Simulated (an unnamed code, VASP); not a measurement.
# Cross-check of Al2O3 (partly crystallised Al2O3) between VASP and the unnamed code

Aim: how closely do two programs agree when they are given the same cell, functional and k mesh? Of the first pair: The structure shown is the start of the unnamed-code relaxation below; VASP solves that cell, so the two are compared at the walk's first step.

Main program and level: unnamed code; plane waves, with VASP 6.6.1 beside it; PBE.

### 1. The structure

The cell holds 155 atoms: 62 Al and 93 O. Its edges and angles: a = 11.311 Å, b = 11.006 Å, c = 11.904 Å, α = 87.5°, β = 90.1°, γ = 93.6°. As first built, before any earlier steps moved the atoms or strained the cell (in the runner's words): 155 atoms (62 Al, 93 O) placed at random at 3.6 g/cm^3, melted at 5000 K for 10 ps at fixed volume with the Morse and Coulomb pair potential with partial charges (Pedone, Malavasi, Menziani, Cormack and Segre, J. Phys. Chem. B 110, 11780 (2006)). Quenched from 5000 K to 300 K at 20 K/ps and fixed volume, held 5 ps, then minimised at fixed cell.

### 2. The unnamed code: relaxation, PBE

The unnamed code runs on its PAW soft_1 files.

The two programs are compared at the cell with which this relaxation starts, whose forces are those of its first step.

input.yaml

```yaml
crystal:
  lattice:
    - [11.30579, -0.34796, -0.00856]
    - [-0.35144, 10.99734, 0.24631]
    - [-0.00865, 0.24631, 11.90181]
  atoms:
    - { symbol: Al, position: [0.27093, 0.78579, 0.2634] }
    - { symbol: Al, position: [0.60728, 0.65892, 0.36196] }
    - { symbol: Al, position: [0.83733, 0.15184, 0.60355] }
    - { symbol: Al, position: [0.99559, 0.81556, 0.48934] }
    - { symbol: Al, position: [0.53852, 0.49511, 0.58429] }
    - { symbol: Al, position: [0.41812, 0.46189, 0.13776] }
    - { symbol: Al, position: [0.76241, 0.26805, 0.911] }
    - { symbol: Al, position: [0.12076, 0.04509, 0.12958] }
    - { symbol: Al, position: [0.47092, 0.1121, 0.86493] }
    - { symbol: Al, position: [0.95526, 0.39254, 0.77031] }
    - { symbol: Al, position: [0.97447, 0.67168, 0.78103] }
    - { symbol: Al, position: [0.81998, 0.65191, 0.60983] }
    - { symbol: Al, position: [0.59916, 0.59814, 0.00695] }
    - { symbol: Al, position: [0.3631, 0.54264, 0.44959] }
    - { symbol: Al, position: [0.67136, 0.52123, 0.77035] }
    - { symbol: Al, position: [0.15761, 0.97961, 0.37723] }
    - { symbol: Al, position: [0.88864, 0.04906, 0.3292] }
    - { symbol: Al, position: [0.81601, 0.40988, 0.59851] }
    - { symbol: Al, position: [0.49402, 0.75765, 0.14536] }
    - { symbol: Al, position: [0.47731, 0.3672, 0.88334] }
    - { symbol: Al, position: [0.65379, 0.00703, 0.74291] }
    - { symbol: Al, position: [0.93293, 0.04304, 0.85393] }
    - { symbol: Al, position: [0.18652, 0.18567, 0.81168] }
    - { symbol: Al, position: [0.55267, 0.75775, 0.61915] }
    - { symbol: Al, position: [0.5637, 0.24557, 0.11253] }
    - { symbol: Al, position: [0.84307, 0.89235, 0.64979] }
    - { symbol: Al, position: [0.09937, 0.0449, 0.62679] }
    - { symbol: Al, position: [0.18976, 0.45812, 0.86179] }
    - { symbol: Al, position: [0.77216, 0.26183, 0.36302] }
    - { symbol: Al, position: [0.30149, 0.68301, 0.99898] }
[... 119 atom lines left out ...]
    - { symbol: O, position: [0.5254, 0.12204, 0.20842] }
    - { symbol: O, position: [0.3029, 0.55613, 0.10343] }
    - { symbol: O, position: [0.13363, 0.40261, 0.23221] }
    - { symbol: O, position: [0.31111, 0.06445, 0.10577] }
    - { symbol: O, position: [0.99838, 0.16464, 0.58139] }
    - { symbol: O, position: [0.6708, 0.62997, 0.87429] }
kpoints:
  mp_grid: { grid: [1, 1, 1] }
hamiltonian:
  xc: pbe
  pseudopotentials: { kind: paw, paw: { folder: soft_1 } }
scf:
  occupations: { method: fixed }
output:
  forces: true
  eigenvalues: true
  stress: true
relax:
  f_tol: 0.05
  max_steps: 70
```

Run with:

```
$ dft run input.yaml --threads 4 --pin off --max-ram 8192MiB --backend cpu --events-out ev --progress --plain --runs-dir out
```

Numbers of over 12 decimals in the logs are rounded to 6 here.

What it wrote:

```text
Warning: output.stress: scf.convergence.dr2_threshold = 1e-7 eV (the SCF's general default) is looser than the 1.08e-8 eV advised for a printed stress (1e-10 eV for each atom of the cell: 155, of which 108 are counted). What an SCF threshold leaves in a stress goes as its square root, and in the free energy as the threshold itself, and one threshold admits the most on a small cell: [figures from the program's tests c [...]
Engine: dft, x86_64-unknown-linux-gnu
Pseudopotentials: kind: paw
Pseudopotential: Al, paw, valence charge 3, recommended cutoff 420 eV (normal), soft_1/Al.paw
Pseudopotential: O, paw, valence charge 6, recommended cutoff 420 eV (normal), soft_1/O.paw
Functional definition: PBE
  parameter kappa = 0.804
  parameter beta = 0.066725
  exchange = pbe_x(kappa = kappa, mu = beta*pi^2/3)
  correlation = pbe_c(beta = beta)
Crystal: 155 atoms, lattice volume = 1477.654 Å³
Basis set: ecut = 420 eV, 28891 PW (Γ), exchange–correlation on 160×150×160 points (8 copies of the dense FFT grid, shifted against one another)
Bands: 527, of which v1, the nominal top of the filled ones, is band 372 counted from 1 (371 counted from 0)
Symmetry: 1 space group operations
Space group: P1 (ITA 1), of the structure as read, at distance tolerance 1.1e-4 Å
k-points: 1
Non-local potential: Al, projectors of the file, l = 0: 2, l = 1: 2, l = 2: 1
Non-local potential: O, projectors of the file, l = 0: 2, l = 1: 2, l = 2: 1
PAW form: soft (Blöchl's): semilocal exchange-correlation on the pseudo side does not see the compensation charge
PAW one-centre angular grid: Al, 110 points (default); XC on 64 Gauss nodes
PAW one-centre angular grid: O, 110 points (default); XC on 64 Gauss nodes
Initial density: superposition of atomic densities (chi_scale 0.1, normalization cell, long waves kept (reshape's long-wave potential 0.08 eV rms))
Initial wavefunctions: pseudopotential atomic-orbital guess
Functional: x = pbe(κ = 0.804, μ = 0.219515), c = pbe(β = 0.066725)
SCF iter   1: F=—  HF=-86378.128662 eV  |F-HF|=—  |Δ(HF+E_count)|=         —  Δρ=1.27e-1  dr2=2.36e2  ethr=3.10e-3  ⟨swp⟩=5.0  Hψ=1782  notcnv=0  defer=152
preconditioner: auto → Resta (q_TF=auto, 2.433 Å⁻¹)  ε∞=3.3  [insulator: Δε(μ)=5.597 eV  Ē_g=17.426 eV  n_scr=364 (ndim 8)  ℏωp=26.3 eV  f_vac=0.000  ε∞_Penn≈3.3]
SCF iter   2: F=—  HF=-86316.864366 eV  |F-HF|=—  |Δ(HF+E_count)|=    6.13e1  Δρ=4.40e-2  dr2=1.47e1  ethr=3.10e-3  ⟨swp⟩=3.0  Hψ=987  notcnv=0  defer=153
SCF iter   3: F=—  HF=-86314.885057 eV  |F-HF|=—  |Δ(HF+E_count)|=    1.98e0  Δρ=2.21e-2  dr2=4.65e0  ethr=1.97e-3  ⟨swp⟩=2.0  Hψ=609  notcnv=0  defer=153
SCF iter   4: F=—  HF=-86314.730831 eV  |F-HF|=—  |Δ(HF+E_count)|=   1.54e-1  Δρ=3.62e-3  dr2=1.35e-1  ethr=6.24e-4  ⟨swp⟩=4.0  Hψ=753  notcnv=0  defer=153
SCF iter   5: F=—  HF=-86314.725985 eV  |F-HF|=—  |Δ(HF+E_count)|=   4.85e-3  Δρ=1.29e-3  dr2=1.55e-2  ethr=1.81e-5  ⟨swp⟩=3.0  Hψ=745  notcnv=0  defer=153
SCF iter   6: F=—  HF=-86314.738186 eV  |F-HF|=—  |Δ(HF+E_count)|=   1.22e-2  Δρ=3.63e-4  dr2=1.67e-3  ethr=2.08e-6  ⟨swp⟩=2.0  Hψ=893  notcnv=0  defer=153
SCF iter   7: F=—  HF=-86314.739498 eV  |F-HF|=—  |Δ(HF+E_count)|=   1.31e-3  Δρ=1.97e-4  dr2=4.68e-4  ethr=2.25e-7  ⟨swp⟩=2.0  Hψ=897  notcnv=0  defer=153
SCF iter   8: F=-86314.739551 eV  HF=-86314.739535 eV  |F-HF|=1.55e-5  |Δ(HF+E_count)|=   3.73e-5  Δρ=3.65e-5  dr2=2.30e-5  ethr=8.40e-9  ⟨swp⟩=23.0  Hψ=3998  notcnv=0
SCF 1 converged in 8 iterations: F = -86314.739551 eV  dr2 = 2.30e-5
  greatest PAW one-centre occupation: 0.865 electrons in one spin orbital (limit 2), on the O atom at site 78 (counted from 0), in its partial waves of l = 0
relax step   1: F+E_penalty+E_count = -86314.73955071 eV  Δ(F+E_penalty+E_count) = +0.000e0 eV  max|allowed force component| = 2.232e-1 eV/Å  Δτ_max = 0.0000 Å  (8 SCF iters, dr2 threshold 6.25e-5 eV, accepted)
Initial density: handed on by an earlier stage of this run
Initial wavefunctions: those handed on with the density
[...]
- { symbol: Al, position: [0.715425, 0.902647, 0.456375] }
    - { symbol: Al, position: [0.646555, 0.010075, 0.237411] }
    - { symbol: Al, position: [0.303069, 0.955404, 0.996861] }
    - { symbol: Al, position: [0.025463, 0.293416, 0.987082] }
    - { symbol: Al, position: [0.631898, 0.260819, 0.724544] }
    - { symbol: Al, position: [0.369288, 0.087869, 0.247175] }
    - { symbol: Al, position: [0.777676, 0.763570, 0.894038] }
    - { symbol: Al, position: [0.212557, 0.820559, 0.771400] }
    - { symbol: Al, position: [0.480306, 0.840526, 0.861316] }
    - { symbol: Al, position: [0.301474, 0.215373, 0.019379] }
    - { symbol: Al, position: [0.350607, 0.347166, 0.693724] }
    - { symbol: Al, position: [0.137288, 0.536959, 0.112976] }
    - { symbol: Al, position: [0.360416, 0.604956, 0.733193] }
    - { symbol: Al, position: [0.043844, 0.798261, 0.984865] }
    - { symbol: O, position: [0.887595, 0.395070, 0.918919] }
    - { symbol: O, position: [0.155988, 0.830652, 0.466861] }
    - { symbol: O, position: [0.838925, 0.759997, 0.744395] }
    - { symbol: O, position: [0.553648, 0.374308, 0.211423] }
    - { symbol: O, position: [0.665679, 0.892363, 0.633485] }
    - { symbol: O, position: [0.801739, 0.046244, 0.486124] }
    - { symbol: O, position: [0.907474, 0.905528, 0.937272] }
    - { symbol: O, position: [0.647113, 0.623155, 0.642927] }
    - { symbol: O, position: [0.303789, 0.098592, 0.891190] }
    - { symbol: O, position: [0.470877, 0.477359, 0.749193] }
    - { symbol: O, position: [0.829587, 0.518772, 0.720833] }
    - { symbol: O, position: [0.994919, 0.667092, 0.614434] }
    - { symbol: O, position: [0.467987, 0.739754, 0.748310] }
    - { symbol: O, position: [0.826939, 0.288991, 0.504804] }
    - { symbol: O, position: [0.481992, 0.991493, 0.749699] }
    - { symbol: O, position: [0.908506, 0.660223, 0.927191] }
    - { symbol: O, position: [0.512510, 0.755824, 0.293365] }
    - { symbol: O, position: [0.474141, 0.227632, 0.984852] }
    - { symbol: O, position: [0.236021, 0.703215, 0.670587] }
    - { symbol: O, position: [0.950289, 0.034275, 0.160678] }
    - { symbol: O, position: [0.648619, 0.392932, 0.628808] }
    - { symbol: O, position: [0.545211, 0.594942, 0.158624] }
    - { symbol: O, position: [0.539159, 0.514742, 0.424677] }
    - { symbol: O, position: [0.337166, 0.711568, 0.395163] }
[...]
- { symbol: O, position: [0.656164, 0.138712, 0.624944] }
    - { symbol: O, position: [0.141678, 0.934208, 0.020094] }
    - { symbol: O, position: [0.526548, 0.120804, 0.207786] }
    - { symbol: O, position: [0.302629, 0.556387, 0.103438] }
    - { symbol: O, position: [0.133544, 0.404153, 0.233523] }
    - { symbol: O, position: [0.312274, 0.065630, 0.106109] }
    - { symbol: O, position: [0.997532, 0.164300, 0.581541] }
    - { symbol: O, position: [0.671773, 0.629685, 0.874055] }
```

Elapsed: 62 s, on 4 threads of Intel Xeon Platinum 8488C (Sapphire Rapids), shared host; peak memory 2.3 GiB.

The column dr2 measures how far the density is from self-consistency, as an energy; F and HF (Harris–Foulkes) agree once it is small.

### 3. VASP: single point, PBE, start cell, pair 1

The same cell, functional and mesh now go to VASP, with its own data sets.

Lines of VASP's logs that name or quote its potential files are left out.

INCAR

```
SYSTEM = Al2O3
PREC = Accurate
ENCUT = 520
EDIFF = 1E-06
NELM = 120
ISMEAR = 0
SIGMA = 0.01
LREAL = Auto
ALGO = Normal
GGA = PE
NBANDS = 480
LORBIT = 11
LWAVE = .FALSE.
LCHARG = .FALSE.
ISIF = 2
LASPH = .TRUE.
GGA_COMPAT = .FALSE.
EFERMI = MIDGAP
```

POSCAR

```
Al2O3
1.0
   11.3057900000     -0.3479600000     -0.0085600000
   -0.3514400000     10.9973400000      0.2463100000
   -0.0086500000      0.2463100000     11.9018100000
Al O
62 93
Direct
    0.2709263349      0.7857893597      0.2634029070
    0.6072818814      0.6589188844      0.3619617539
    0.8373304398      0.1518363942      0.6035526299
    0.9955919398      0.8155605476      0.4893408270
    0.5385165205      0.4951076123      0.5842858981
    0.4181236481      0.4618897181      0.1377614902
    0.7624131073      0.2680467996      0.9109961971
    0.1207583303      0.0450929424      0.1295791857
    0.4709161075      0.1121015931      0.8649288888
    0.9552641834      0.3925366044      0.7703106813
    0.9744662989      0.6716805328      0.7810324480
    0.8199766160      0.6519133310      0.6098270958
    0.5991594718      0.5981420989      0.0069485586
    0.3630966622      0.5426407004      0.4495913039
    0.6713591146      0.5212316022      0.7703502474
    0.1576128623      0.9796120334      0.3772334566
    0.8886410527      0.0490596194      0.3292039524
    0.8160089908      0.4098827551      0.5985078585
    0.4940233868      0.7576466185      0.1453571265
    0.4773119999      0.3671988032      0.8833396814
    0.6537886011      0.0070295453      0.7429092704
    0.9329300617      0.0430368987      0.8539277188
    0.1865215017      0.1856700854      0.8116802592
    0.5526688829      0.7577472507      0.6191486942
    0.5637002688      0.2455709564      0.1125323537
    0.8430661669      0.8923523883      0.6497937145
    0.0993740200      0.0449012634      0.6267862629
    0.1897571835      0.4581162263      0.8617920899
    0.7721582177      0.2618327932      0.3630218966
    0.3014894802      0.6830058852      0.9989782706
[... 119 atom lines left out ...]
    0.5254026069      0.1220371400      0.2084169112
    0.3029014401      0.5561273506      0.1034307478
    0.1336307064      0.4026067535      0.2322065139
    0.3111119151      0.0644520948      0.1057728129
    0.9983813486      0.1646393212      0.5813900435
    0.6708030463      0.6299673741      0.8742934739
```

KPOINTS

```
Automatic mesh
0
Gamma
1 1 1
0 0 0
```

Potentials, in the order of the species: Al and O (PBE family, release 64).

Run with:

```
$ export OMP_NUM_THREADS=3
$ mpirun -np 1 vasp_gam
```

What it wrote:

```text
[banner, memory and clock lines left out]
running    1 mpi-ranks, on    1 nodes
[...]
Offloading initialized ...    1 GPUs detected
[...]
LDA part: xc-table for (Slater+PW92), standard interpolation
 POSCAR, INCAR and KPOINTS ok, starting setup
[...]
entering main loop
       N       E                     dE             d eps       ncg     rms          rms(c)
DAV:   1     0.630253899653E+04    0.63025E+04   -0.44548E+05   976   0.155E+03
DAV:   2    -0.767461040401E+03   -0.70700E+04   -0.68470E+04  1176   0.369E+02
DAV:   3    -0.127457917438E+04   -0.50712E+03   -0.50376E+03  1144   0.103E+02
DAV:   4    -0.128283953699E+04   -0.82604E+01   -0.82279E+01  1144   0.146E+01
[...]
DAV:  17    -0.114455651910E+04    0.12774E-05   -0.12991E-05  1176   0.975E-03    0.108E-02
DAV:  18    -0.114455651829E+04    0.81386E-06   -0.12477E-05  1096   0.661E-03    0.429E-03
DAV:  19    -0.114455651787E+04    0.41785E-06   -0.18518E-06   640   0.272E-03
   1 F= -.11445565E+04 E0= -.11445565E+04  d E =0.000000E+00
```

Hardware: 1 × NVIDIA H100 80GB HBM3 (shared with other runs) with 1 MPI rank × 3 threads of AMD EPYC 7R13 (Zen 3), shared host.

From OUTCAR (step 3):

```text
  FREE ENERGIE OF THE ION-ELECTRON SYSTEM (eV)
  ---------------------------------------------------
  free  energy   TOTEN  =     -1144.5565178699 eV

  energy  without entropy=    -1144.5565178699  energy(sigma->0) =    -1144.55651787
```

The run ends at a pressure of -2.07 GPa, with forces up to 0.25 eV/Å.

### 4. Differences

Known differences besides the potentials themselves: fixed occupations in the unnamed code, narrow Gaussian smearing in VASP; the cutoff is 420 eV in the unnamed code and 520 eV in VASP (PREC = Accurate, projectors in real space). Total energies have different zeros and are not compared.

Forces on 10 of the 155 atoms, those with the largest forces and the largest differences (eV/Å; atoms numbered as in POSCAR):

```tsv
atom	unnamed code x, y, z	VASP x, y, z
Al16	-0.223, -0.011, 0.023	-0.221, -0.007, 0.027
Al17	0.059, -0.084, 0.034	0.084, -0.087, 0.037
Al25	0.161, -0.036, -0.105	0.165, -0.030, -0.110
Al34	-0.168, 0.011, 0.125	-0.184, 0.013, 0.115
Al37	-0.180, 0.038, 0.103	-0.181, 0.037, 0.104
Al40	-0.182, -0.048, 0.068	-0.171, -0.038, 0.075
Al49	-0.028, -0.012, 0.032	-0.020, -0.041, 0.038
Al50	0.047, 0.029, 0.013	0.020, 0.035, 0.002
Al56	-0.195, -0.039, 0.147	-0.194, -0.037, 0.156
O117	-0.143, 0.029, 0.130	-0.143, 0.020, 0.137
```

The forces differ by 7.1 meV/Å r.m.s., which is 12.9 % of the r.m.s. force of 0.055 eV/Å (both taken over all components).

### 5. The unnamed code: relaxation, PBE

This run makes the geometry at which the two programs are then compared.

The structure compared here is the end of the unnamed-code relaxation.

This is the run of step 2 again, met here at its other cell.

### 6. VASP: single point, PBE, relaxed atoms in a fixed cell, pair 2

The same cell, functional and mesh now go to VASP, with its own data sets.

Changes to INCAR since step 3:

```diff
@@ -2,3 +2,3 @@
 PREC = Accurate
-ENCUT = 520
+ENCUT = 600
 EDIFF = 1E-06
```

POSCAR

```
Al2O3
1.0
   11.3057900000     -0.3479600000     -0.0085600000
   -0.3514400000     10.9973400000      0.2463100000
   -0.0086500000      0.2463100000     11.9018100000
Al O
62 93
Direct
    0.2712300000      0.7873300000      0.2637900000
    0.6056200000      0.6577100000      0.3630000000
    0.8373400000      0.1520700000      0.6039100000
    0.9952400000      0.8152000000      0.4895600000
    0.5367300000      0.4936500000      0.5850600000
    0.4177900000      0.4621000000      0.1368300000
    0.7632600000      0.2683600000      0.9097600000
    0.1204200000      0.0460600000      0.1297500000
    0.4711500000      0.1116800000      0.8657400000
    0.9559200000      0.3922000000      0.7698300000
    0.9757500000      0.6727900000      0.7805600000
    0.8204000000      0.6518500000      0.6099400000
    0.5992000000      0.5980400000      0.0064000000
    0.3612800000      0.5408900000      0.4500800000
    0.6736500000      0.5209900000      0.7699800000
    0.1549600000      0.9815600000      0.3769200000
    0.8864700000      0.0484600000      0.3320000000
    0.8147900000      0.4092300000      0.5988300000
    0.4933400000      0.7570900000      0.1460300000
    0.4771400000      0.3674500000      0.8828100000
    0.6537500000      0.0067700000      0.7427900000
    0.9333600000      0.0439500000      0.8527600000
    0.1867000000      0.1852200000      0.8126600000
    0.5533900000      0.7564800000      0.6200400000
    0.5655600000      0.2443200000      0.1116500000
    0.8435400000      0.8933400000      0.6487100000
    0.0987800000      0.0448400000      0.6269000000
    0.1895800000      0.4582900000      0.8612200000
    0.7713600000      0.2628800000      0.3630500000
    0.3002000000      0.6831100000      0.9991600000
[... 119 atom lines left out ...]
    0.5265500000      0.1208000000      0.2077900000
    0.3026300000      0.5563900000      0.1034400000
    0.1335400000      0.4041500000      0.2335200000
    0.3122700000      0.0656300000      0.1061100000
    0.9975300000      0.1643000000      0.5815400000
    0.6717700000      0.6296900000      0.8740500000
```

KPOINTS is that of step 3.

What it wrote:

```text
[... set-up lines as in an earlier step ...]
 entering main loop
       N       E                     dE             d eps       ncg     rms          rms(c)
DAV:   1     0.687228303559E+04    0.68723E+04   -0.48243E+05   968   0.174E+03
DAV:   2    -0.700851703612E+03   -0.75731E+04   -0.73201E+04  1176   0.389E+02
DAV:   3    -0.127373822396E+04   -0.57289E+03   -0.56903E+03  1144   0.110E+02
DAV:   4    -0.128358022295E+04   -0.98420E+01   -0.98048E+01  1144   0.160E+01
[...]
DAV:  17    -0.114488577686E+04    0.15953E-05   -0.14267E-05  1184   0.104E-02    0.100E-02
DAV:  18    -0.114488577633E+04    0.53133E-06   -0.12039E-05  1080   0.626E-03    0.402E-03
DAV:  19    -0.114488577585E+04    0.48153E-06   -0.14965E-06   632   0.256E-03
   1 F= -.11448858E+04 E0= -.11448858E+04  d E =0.000000E+00
```

From OUTCAR (step 6):

```text
  FREE ENERGIE OF THE ION-ELECTRON SYSTEM (eV)
  ---------------------------------------------------
  free  energy   TOTEN  =     -1144.8857758467 eV

  energy  without entropy=    -1144.8857758467  energy(sigma->0) =    -1144.88577585
```

The run ends at a pressure of -1.84 GPa, with forces up to 0.038 eV/Å.

### 7. Differences

What differs besides the data sets and the points named for the pairs above, as far as they apply: the cutoff is 420 eV in the unnamed code and 600 eV in VASP (PREC = Accurate, projectors in real space). Total energies have different zeros and are not compared.

Both answers:

```tsv
quantity	unnamed code	VASP	difference
pressure (GPa)	-1.50	-1.84	+0.34
gap on the k mesh (eV)	3.931	3.913	+0.017
```

The largest component of a force difference here is 27 meV/Å. A gap on the mesh is an upper bound, since the band edges may lie between its points.

### 8. Summary of results

```yaml
r_m_s_force_difference_single_point_pbe_start_cell_pair_1: 7.1 meV/Å
difference_in_gap_on_the_k_mesh_single_point_pbe_relaxed_atoms_in_a_fixed_cell_pair_2: 0.017 eV
r_m_s_force_difference_single_point_pbe_relaxed_atoms_in_a_fixed_cell_pair_2: 6.7 meV/Å
```

**Reading.** The r.m.s. force difference is 7.1 meV/Å (single point, PBE, start cell, pair 1), within the 12 meV/Å picked in this series as the mark of a large difference. How closely two codes agree says nothing of how well the functional describes the real material.

[Lines on the potential files, build, host, timing and source positions are cut from VASP's logs without a mark.]

[Logs are printed without paths, hosts, clocks, repeated set-up lines and the standing remarks that a program may print on its own settings, such as how far it seeks lower states.]

[Hosts, paths, dates, database ids (printed as entryN), source tags and the programs' standing remarks are cut or masked in the printed files.]

[VASP runs that did not converge can be left out without a line of their own.]
